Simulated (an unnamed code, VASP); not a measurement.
## Cross-check of Ba2NCl between VASP and the unnamed code

One calculation is typed for both programs; each brings its own data sets and cutoff. How far apart do they land?

Method: plane waves, with VASP 6.6.1 beside it; single point at LDA, in the unnamed code.

### Step 1. Starting point

The structure is trigonal, space group R-3m (No. 166). Conventional cell: a = 4.132 Å, b = 4.132 Å, c = 22.944 Å, α = 90.00°, β = 90.00°, γ = 120.00°. Nearest to Ba lie 3 N at 2.81 Å and 3 Cl at 3.34 Å. Nearest to Cl lie 6 Ba at 3.34 Å. Nearest to N lie 6 Ba at 2.81 Å. Farther neighbours and most contacts between anions are not listed.

Structure file:

```xyz
4
Lattice="2.0661 1.1929 7.6479 -2.0661 1.1929 7.6479 0.0000 -2.3858 7.6479" Properties=species:S:1:pos:R:3 pbc="T T T"
Ba    0.0000    0.0000   17.6333
Ba    0.0000    0.0000    5.3105
Cl    0.0000    0.0000    0.0000
N     0.0000    0.0000   11.4719
```

### Step 2. VASP: single point, LDA

A single point gives forces, pressure and levels at one fixed geometry, so differences don't come from the geometry; what else differs is listed under the comparison.

Lines of VASP's logs that name or quote its potential files are left out.

INCAR

```
SYSTEM = Ba2NCl
PREC = Accurate
ENCUT = 520
EDIFF = 1E-07
NELM = 100
ISMEAR = 0
SIGMA = 0.01
LREAL = .FALSE.
ALGO = Normal
GGA = CA
NBANDS = 22
LORBIT = 11
LWAVE = .FALSE.
LCHARG = .FALSE.
KPAR = 2
```

POSCAR

```
Ba2NCl
1.0
    2.0661315993      1.1928816350      7.6479414800
   -2.0661315993      1.1928816350      7.6479414800
    0.0000000000     -2.3857632701      7.6479414800
Ba Cl N
2 1 1
Direct
    0.7685441800      0.7685441800      0.7685441800
    0.2314558200      0.2314558200      0.2314558200
    0.0000000000      0.0000000000      0.0000000000
    0.5000000000      0.5000000000      0.5000000000
```

KPOINTS

```
Automatic mesh
0
Gamma
5 5 5
0 0 0
```

PAW data sets: Ba_sv_GW, Cl and N (PBE family, release 64).

Started as:

```
mpirun -np 2 vasp_std
```

Numbers of over 12 decimals in the logs are rounded to 6 here.

The log of the run:

```text
[banner, memory and clock lines left out]
running    2 mpi-ranks, on    1 nodes
 distrk:  each k-point on    1 cores,    2 groups
 distr:  one band on    1 cores,    1 groups

 POSCAR found type information on POSCAR BaClN
 POSCAR found :  3 types and       4 ions
|                                                                             |
|               ----> ADVICE to this user running VASP <----                  |
|                                                                             |
|     You enforced a specific xc type in the INCAR file but a different       |
|     [... a line on the potential file left out ...]
|     I HOPE YOU KNOW WHAT YOU ARE DOING!                                     |
|                                                                             |

 LDA part: xc-table for (Slater(with rela. corr.)+CA(PZ))
 , standard interpolation
 POSCAR, INCAR and KPOINTS ok, starting setup
 FFT: planning ... GRIDC
 FFT: planning ... GRID_SOFT
 FFT: planning ... GRID
 WAVECAR not read
 entering main loop
       N       E                     dE             d eps       ncg     rms          rms(c)
DAV:   1     0.385172595610E+03    0.38517E+03   -0.11829E+04   836   0.133E+03
DAV:   2     0.306543760238E+02   -0.35452E+03   -0.34557E+03  1252   0.481E+02
DAV:   3    -0.269280306348E+02   -0.57582E+02   -0.53562E+02  1520   0.192E+02
DAV:   4    -0.303788345270E+02   -0.34508E+01   -0.34239E+01  1376   0.628E+01
DAV:   5    -0.304315341656E+02   -0.52700E-01   -0.52585E-01  1372   0.937E+00    0.117E+01
DAV:   6    -0.245606253897E+02    0.58709E+01   -0.31039E+01   980   0.301E+01    0.645E+00
DAV:   7    -0.245793739933E+02   -0.18749E-01   -0.70683E+00  1356   0.225E+01    0.464E+00
DAV:   8    -0.244468043904E+02    0.13257E+00   -0.38873E-01  1044   0.311E+00    0.220E+00
DAV:   9    -0.243622806930E+02    0.84524E-01   -0.21397E-01  1204   0.295E+00    0.509E-01
DAV:  10    -0.243609345086E+02    0.13462E-02   -0.16277E-02  1280   0.867E-01    0.410E-01
DAV:  11    -0.243608855123E+02    0.48996E-04   -0.65145E-03  1236   0.582E-01    0.149E-01
DAV:  12    -0.243605391144E+02    0.34640E-03   -0.14480E-03  1236   0.295E-01    0.476E-02
DAV:  13    -0.243605338525E+02    0.52619E-05   -0.24540E-04  1248   0.105E-01    0.237E-02
DAV:  14    -0.243605286998E+02    0.51527E-05   -0.36530E-05  1408   0.449E-02    0.120E-02
DAV:  15    -0.243605299750E+02   -0.12752E-05   -0.35893E-06  1278   0.127E-02    0.854E-03
DAV:  16    -0.243605284508E+02    0.15241E-05   -0.34348E-06  1204   0.111E-02    0.130E-03
DAV:  17    -0.243605284952E+02   -0.44383E-07   -0.78147E-07  1172   0.609E-03
   1 F= -.24360528E+02 E0= -.24360528E+02  d E =-.214286E-55
```

OUTCAR, selected parts (step 2):

```text
ion  position               nearest neighbor table
   1  0.769  0.769  0.769-
   2  0.231  0.231  0.231-
   3  0.000  0.000  0.000-
   4  0.500  0.500  0.500-

  LATTYP: Found a trigonal (rhomboedric) cell.
 ALAT       =     8.0114215507
 COS(alpha) =     0.8669769851

 Subroutine GETGRP returns: Found 12 space group operations
 (whereof 12 operations were pure point group operations)

The static configuration has the point symmetry D_3d.

 Found     19 irreducible k-points:

   k-points           NKPTS =     19   k-points in BZ     NKDIM =     19   number of bands    NBANDS=     22

   dimension x,y,z NGX =    60 NGY =   60 NGZ =   60
   dimension x,y,z NGXF=   120 NGYF=  120 NGZF=  120

   ENCUT  =  520.0 eV  38.22 Ry    6.18 a.u.  14.90 14.90 14.90*2*pi/ulx,y,z

   NELECT =      32.0000    total number of electrons

 k-points in reciprocal lattice and weights: Automatic mesh
   0.00000000  0.00000000  0.00000000       0.008
   0.20000000  0.00000000  0.00000000       0.048
   0.40000000 -0.00000000  0.00000000       0.048
   0.20000000  0.20000000  0.00000000       0.048
   0.40000000  0.20000000  0.00000000       0.096
  -0.40000000  0.20000000  0.00000000       0.096
  -0.20000000  0.20000000  0.00000000       0.048
   0.40000000  0.40000000  0.00000000       0.048
  -0.40000000  0.40000000  0.00000000       0.048
[...]
0.40000000  0.40000000  0.40000000       0.016
  -0.40000000  0.40000000  0.40000000       0.048

 average (electrostatic) potential at core
       1 -81.0735       2 -81.0735       3 -92.1207       4 -61.7307

 E-fermi :   4.2725

 k-point     1 :       0.0000    0.0000    0.0000
  band No.  band energies     occupation
    ...
     12       0.4458      2.00000
     13       0.4458      2.00000
     14       3.0845      2.00000
     15       3.6614      2.00000
     16       3.6614      2.00000
     17       5.7739      0.00000
     18       6.8090      0.00000
     19       7.4872      0.00000
     20       7.4872      0.00000
     21       7.7944      0.00000
    ...

 k-point     2 :       0.2000    0.0000    0.0000
  band No.  band energies     occupation
    ...
     12       0.0848      2.00000
     13       0.3819      2.00000
     14       3.3462      2.00000
     15       3.6040      2.00000
     16       3.7662      2.00000
     17       6.3558      0.00000
     18       6.8886      0.00000
     19       7.5026      0.00000
     20       7.9220      0.00000
     21       8.0978      0.00000
    ...

 k-point     3 :       0.4000   -0.0000    0.0000
  band No.  band energies     occupation
    ...
     12      -0.1652      2.00000
     13       0.2748      2.00000
     14       3.3011      2.00000
     15       3.8858      2.00000
     16       4.1124      2.00000
     17       5.8342      0.00000
     18       7.0291      0.00000
     19       7.8853      0.00000
     20       8.4458      0.00000
     21       9.0334      0.00000
    ...

  Total       -2.7649995     -2.7649995     -2.9155517      0.0000000      0.0000000      0.0000000
  in kB      -39.1700843    -39.1700843    -41.3028666      0.0000000      0.0000000      0.0000000
  external PRESSURE =     -39.8810117 kB  Pullay stress =       0.0000000 kB

  energy-cutoff  :      520.00
  volume of cell :      113.10
      direct lattice vectors                 reciprocal lattice vectors
     2.066131599  1.192881635  7.647941480     0.241998138  0.139717690  0.043584713
    -2.066131599  1.192881635  7.647941480    -0.241998138  0.139717690  0.043584713
     0.000000000 -2.385763270  7.647941480     0.000000000 -0.279435380  0.043584713

 POSITION                                       TOTAL-FORCE (eV/Angst)
 -----------------------------------------------------------------------------------
      0.00000     -0.00000     17.63334         0.000000     -0.000000      0.203215
      0.00000     -0.00000      5.31048         0.000000      0.000000     -0.203215
      0.00000      0.00000      0.00000        -0.000000     -0.000000     -0.000000
      0.00000     -0.00000     11.47191         0.000000      0.000000      0.000000
 -----------------------------------------------------------------------------------
    total drift:                                0.000000      0.000000      0.000000

  FREE ENERGIE OF THE ION-ELECTRON SYSTEM (eV)
  ---------------------------------------------------
  free  energy   TOTEN  =       -24.3605284952 eV

  energy  without entropy=      -24.3605284952  energy(sigma->0) =      -24.36052850

 total charge
# of ion       s       p       d       f       tot
--------------------------------------------------
    1        1.883   4.469   0.153   0.016   6.521
    2        1.883   4.469   0.153   0.016   6.521
    3        1.577   3.495   0.000   0.000   5.072
    4        1.240   2.265   0.000   0.000   3.505
--------------------------------------------------
tot          6.583  14.698   0.307   0.032  21.620

[... 3 further parts left out ...]
```

The run ends at a pressure of -3.99 GPa, with forces up to 0.20 eV/Å.

### Step 3. The unnamed code: single point, LDA

The unnamed code runs on its default PAW (the set named soft_2) files.

The same cell, functional (in two slightly different forms), mesh and smearing now go to the unnamed code, which takes its cutoff from its data sets.

input.yaml

```yaml
crystal:
  lattice:
    - [2.0661315993, 1.192881635, 7.64794148]
    - [-2.0661315993, 1.192881635, 7.64794148]
    - [0.0, -2.3857632701, 7.64794148]
  atoms:
    - { symbol: Ba, position: [0.76854418, 0.76854418, 0.76854418] }
    - { symbol: Ba, position: [0.23145582, 0.23145582, 0.23145582] }
    - { symbol: Cl, position: [0.0, 0.0, 0.0] }
    - { symbol: "N", position: [0.5, 0.5, 0.5] }
hamiltonian:
  xc: lda
  pseudopotentials: { kind: paw }
kpoints:
  mp_grid: { grid: [5, 5, 5] }
scf:
  occupations: { method: gaussian, width: 0.01 }
  n_extra_bands: 5
output:
  forces: true
  stress: true
  eigenvalues: true
```

Started as:

```
dft run input.yaml --threads 2 --pin off --max-ram 4608MiB --backend cpu --events-out ev --progress --plain --runs-dir out
```

The log of the run:

```text
basis.fft_grid_basis auto: the FFT boxes are laid along the combinations [[1, 0, -1], [0, 1, -1], [0, 0, 1]] of the cell's own vectors, 4.132, 4.132 and 8.011 Å long. The dense box has 30×30×54 points. Along the cell's own vectors, as sized, it would have 54×54×54, 3.24 times as many. Of the 12 symmetry operations that the crystal satisfies within crystal.symmetry.tolerance (time reversal apart; of a slab, those that [...]
scf.n_extra_bands = 5 over 16 filled bands (N_el = 32.0): the run solves 21 bands
Engine: dft, aarch64-unknown-linux-gnu
Pseudopotentials: kind: paw
Pseudopotential: Ba, paw, valence charge 10, recommended cutoff 420 eV (normal), Ba.paw
Pseudopotential: Cl, paw, valence charge 7, recommended cutoff 420 eV (normal), Cl.paw
Pseudopotential: N, paw, valence charge 5, recommended cutoff 420 eV (normal), N.paw
Functional definition: SPW92
  exchange = slater_x
  correlation = pw_c
Crystal: 4 atoms, lattice volume = 113.097 Å³
Basis set: ecut = 420 eV, 2197 PW (Γ), FFT grids on a1−a3, a2−a3, a3
Bands: 21, of which v1, the nominal top of the filled ones, is band 16 counted from 1 (15 counted from 0)
Symmetry: 12 space group operations
Space group: R-3m (ITA 166), of the structure as read, at distance tolerance 4.8e-5 Å
k-points: 19 of 125
Non-local potential: Ba, projectors of the file, l = 0: 3, l = 1: 2, l = 2: 2, l = 3: 2
Non-local potential: Cl, projectors of the file, l = 0: 2, l = 1: 2, l = 2: 2
Non-local potential: N, projectors of the file, l = 0: 2, l = 1: 2, l = 2: 1
PAW form: soft (Blöchl's): semilocal exchange-correlation on the pseudo side does not see the compensation charge
PAW frozen core: Ba, regenerated for the run's functional, and the local potential with it (the file was generated under x = pbe(κ = 0.804, μ = 0.219515), c = pbe(β = 0.066725))
PAW frozen core: Cl, regenerated for the run's functional, and the local potential with it (the file was generated under x = pbe(κ = 0.804, μ = 0.219515), c = pbe(β = 0.066725))
PAW frozen core: N, regenerated for the run's functional, and the local potential with it (the file was generated under x = pbe(κ = 0.804, μ = 0.219515), c = pbe(β = 0.066725))
PAW one-centre angular grid: Ba, 194 points (default); XC on 64 Gauss nodes
PAW one-centre angular grid: Cl, 110 points (default); XC on 64 Gauss nodes
PAW one-centre angular grid: N, 110 points (default); XC on 64 Gauss nodes
Initial density: superposition of atomic densities (neutral atoms: chi_scale 0, normalization atom), corrected by the library's trained network
Initial wavefunctions: pseudopotential atomic-orbital guess
Functional: x = slater, c = lda
SCF iter   1: F=—  HF=-12982.742432 eV  |F-HF|=—  |Δ(HF+E_count)|=         —  Δρ=8.08e-3  dr2=1.10e-1  ethr=1.77e-3  ⟨swp⟩=8.1  Hψ=2359  notcnv=0
preconditioner: auto → Resta (q_TF=auto, 2.211 Å⁻¹)  ε∞=3.6  [insulator: Δε(μ)=0.994 eV  Ē_g=11.389 eV  σ=0.010 eV  W_gap=1.00  n_scr=22 (ndim 8)  ℏωp=18.5 eV  f_vac=0.016  D(μ)=0.00/eV (n_scr^D=0)  ε∞_Penn≈3.6]
SCF iter   2: F=—  HF=-12982.728942 eV  |F-HF|=—  |Δ(HF+E_count)|=   1.35e-2  Δρ=6.16e-3  dr2=4.45e-2  ethr=3.45e-4  ⟨swp⟩=2.6  Hψ=781  notcnv=0  defer=19
SCF iter   3: F=—  HF=-12982.721713 eV  |F-HF|=—  |Δ(HF+E_count)|=   7.23e-3  Δρ=1.99e-3  dr2=4.62e-3  ethr=1.39e-4  ⟨swp⟩=2.2  Hψ=585  notcnv=0  defer=19
SCF iter   4: F=—  HF=-12982.720870 eV  |F-HF|=—  |Δ(HF+E_count)|=   8.43e-4  Δρ=4.54e-4  dr2=2.16e-4  ethr=1.44e-5  ⟨swp⟩=2.1  Hψ=564  notcnv=0  defer=19
SCF iter   5: F=—  HF=-12982.720871 eV  |F-HF|=—  |Δ(HF+E_count)|=   1.52e-6  Δρ=1.13e-4  dr2=2.36e-5  ethr=6.74e-7  ⟨swp⟩=1.4  Hψ=415  notcnv=0  defer=19
SCF iter   6: F=—  HF=-12982.720879 eV  |F-HF|=—  |Δ(HF+E_count)|=   7.49e-6  Δρ=3.29e-5  dr2=1.90e-6  ethr=7.36e-8  ⟨swp⟩=2.0  Hψ=443  notcnv=0  defer=19
SCF iter   7: F=—  HF=-12982.720879 eV  |F-HF|=—  |Δ(HF+E_count)|=   6.94e-7  Δρ=8.13e-6  dr2=1.30e-7  ethr=5.93e-9  ⟨swp⟩=2.9  Hψ=714  notcnv=0  defer=19
SCF iter   8: F=-12982.720879 eV  HF=-12982.720879 eV  |F-HF|=8.00e-11  |Δ(HF+E_count)|=   7.87e-9  Δρ=9.75e-7  dr2=1.68e-9  ethr=3.13e-10  ⟨swp⟩=9.1  Hψ=1945  notcnv=0
SCF 1 converged in 8 iterations: F = -12982.720879 eV  dr2 = 1.68e-9
  greatest PAW one-centre occupation: 0.956 electrons in one spin orbital (limit 2), on the Ba atom at site 1 (counted from 0), in its partial waves of l = 0
SCF converged after 8 iterations
Free energy (F): -12982.720879 eV
Harris-Foulkes:  -12982.720879 eV  (|F-HF|=8.00e-11)
Internal energy: -12982.720879 eV  (E = F + TS)
E sigma→0 (E₀):  -12982.720879 eV
Fermi energy:    7.946842 eV
--- Per-component energies (eV) ---
  E_band       = -96.223765
  E_kinetic    = 625.152448
  E_local      = -1024.371582  (includes V_loc(G=0)·N_el)
  E_nonlocal   = 197.462567
  E_hartree    = 334.827795
  E_xc         = -499.600540
  E_vxc        = -469.746988  (∫ρ·V_xc dr)
  E_paw        = -10857.745913  (= ΣΔE_a)
  E_vpaw       = -94.376024  (= ΣTr[D̂ρ^β])
  E_aug_tail   = 0.000180  (compensation charges beyond the density's cutoff)
  E_ewald      = -1759.281403
  E_core_change = 0.835567  (= ΣΔE_core)
  E_smearing   = -0.000000  (= −TS)
  E_closure    = -0.000000  (closes the sum)
  Σ components = -12982.720879   (vs F -12982.720879, Δ=0.00e0)
--- Forces (eV/Å), atoms counted from 1 ---
  atom   1  Ba     0.00000000    -0.00000000     0.21265135
  atom   2  Ba     0.00000000     0.00000000    -0.21265135
  atom   3  Cl    -0.00000000     0.00000000     0.00000000
  atom   4  N      0.00000000     0.00000000    -0.00000000
  max |Σ_I F_I| component: 2.78e-17 eV/Å
--- Stress (GPa, compression-positive) ---
       -3.947348       0.000000       0.000000
        0.000000      -3.947348       0.000000
        0.000000       0.000000      -4.188828
  P = ⅓ Tr σ = -4.0278 GPa (-40.278 kbar)
--- Band table (eV; the first three rows and the last of 19) ---
  k-point 0: bands = [... 12 lower, 3.6556, 6.2945, 6.8761, 6.8761, 8.9655, 10.0183, 10.7054, 10.7054, ... 1 higher]
  k-point 1: bands = [... 12 lower, 3.5916, 6.5560, 6.8121, 6.9798, 9.5748, 10.0857, 10.7110, 11.1373, ... 1 higher]
  k-point 2: bands = [... 12 lower, 3.4844, 6.5079, 7.0982, 7.3196, 9.0567, 10.2367, 11.0866, 11.6520, ... 1 higher]
  k-point 18: bands = [... 12 lower, 3.5847, 6.5166, 6.9459, 6.9831, 9.2715, 10.3890, 10.5789, 11.2610, ... 1 higher]
```

Elapsed: 2.9 s, on 2 threads of Arm Neoverse N1, shared host; peak memory 0.36 GiB; 5.4 s of CPU time.

In the SCF lines HF is the Harris–Foulkes energy and dr2 the Hartree energy of the density residual, in eV; the loop may stop once dr2 is under the threshold and the program's other checks hold. Hψ counts applications of the Hamiltonian.

The run ends at a pressure of -4.03 GPa, with forces up to 0.21 eV/Å.

### Step 4. Side by side

Known differences besides the potentials themselves: the two LDA forms differ slightly; the cutoff is 420 eV in the unnamed code and 520 eV in VASP; the unnamed code makes its cores anew for this functional, VASP keeps those of its PBE data sets; VASP's log shows a relativistic correction to its local exchange, the unnamed code's none. Total energies have different zeros and are not compared.

Compared:

| quantity | unnamed code | VASP | difference |
| --- | --- | --- | --- |
| gap on the k mesh (eV) | 1.153 | 1.141 | +0.012 |

Forces (eV/Å; atoms numbered as in POSCAR):

| atom | unnamed code x, y, z | VASP x, y, z |
| --- | --- | --- |
| Ba1 | 0.000, 0.000, 0.213 | 0.000, 0.000, 0.203 |
| Ba2 | 0.000, 0.000, -0.213 | 0.000, 0.000, -0.203 |
| Cl3 | 0.000, 0.000, 0.000 | 0.000, 0.000, 0.000 |
| N4 | 0.000, 0.000, 0.000 | 0.000, 0.000, 0.000 |

The forces differ by 3.9 meV/Å r.m.s., which is 4.6 % of the r.m.s. force of 0.08 eV/Å (both taken over all components). Not compared: the pressure (VASP's GW data sets at this cutoff don't carry it). A gap on the mesh is an upper bound, since the band edges may lie between its points.

### Step 5. Outcome

| Quantity | Value |
| --- | --- |
| r.m.s. force difference (single point, LDA) | 3.9 meV/Å |

What this shows: The r.m.s. force difference is 3.9 meV/Å (single point, LDA), within the 12 meV/Å picked in this series as the mark of a large difference. Such differences can come from data sets, numerical settings and the points named under the comparisons, not from the functional's error against experiment.

[Lines on the potential files, build, host, timing and source positions are cut from VASP's logs without a mark.]

[Logs are printed without paths, hosts, clocks, repeated set-up lines and the standing remarks that a program may print on its own settings, such as how far it seeks lower states.]

[Hosts, paths, dates, database ids (printed as entryN), source tags and the programs' standing remarks are cut or masked in the printed files.]
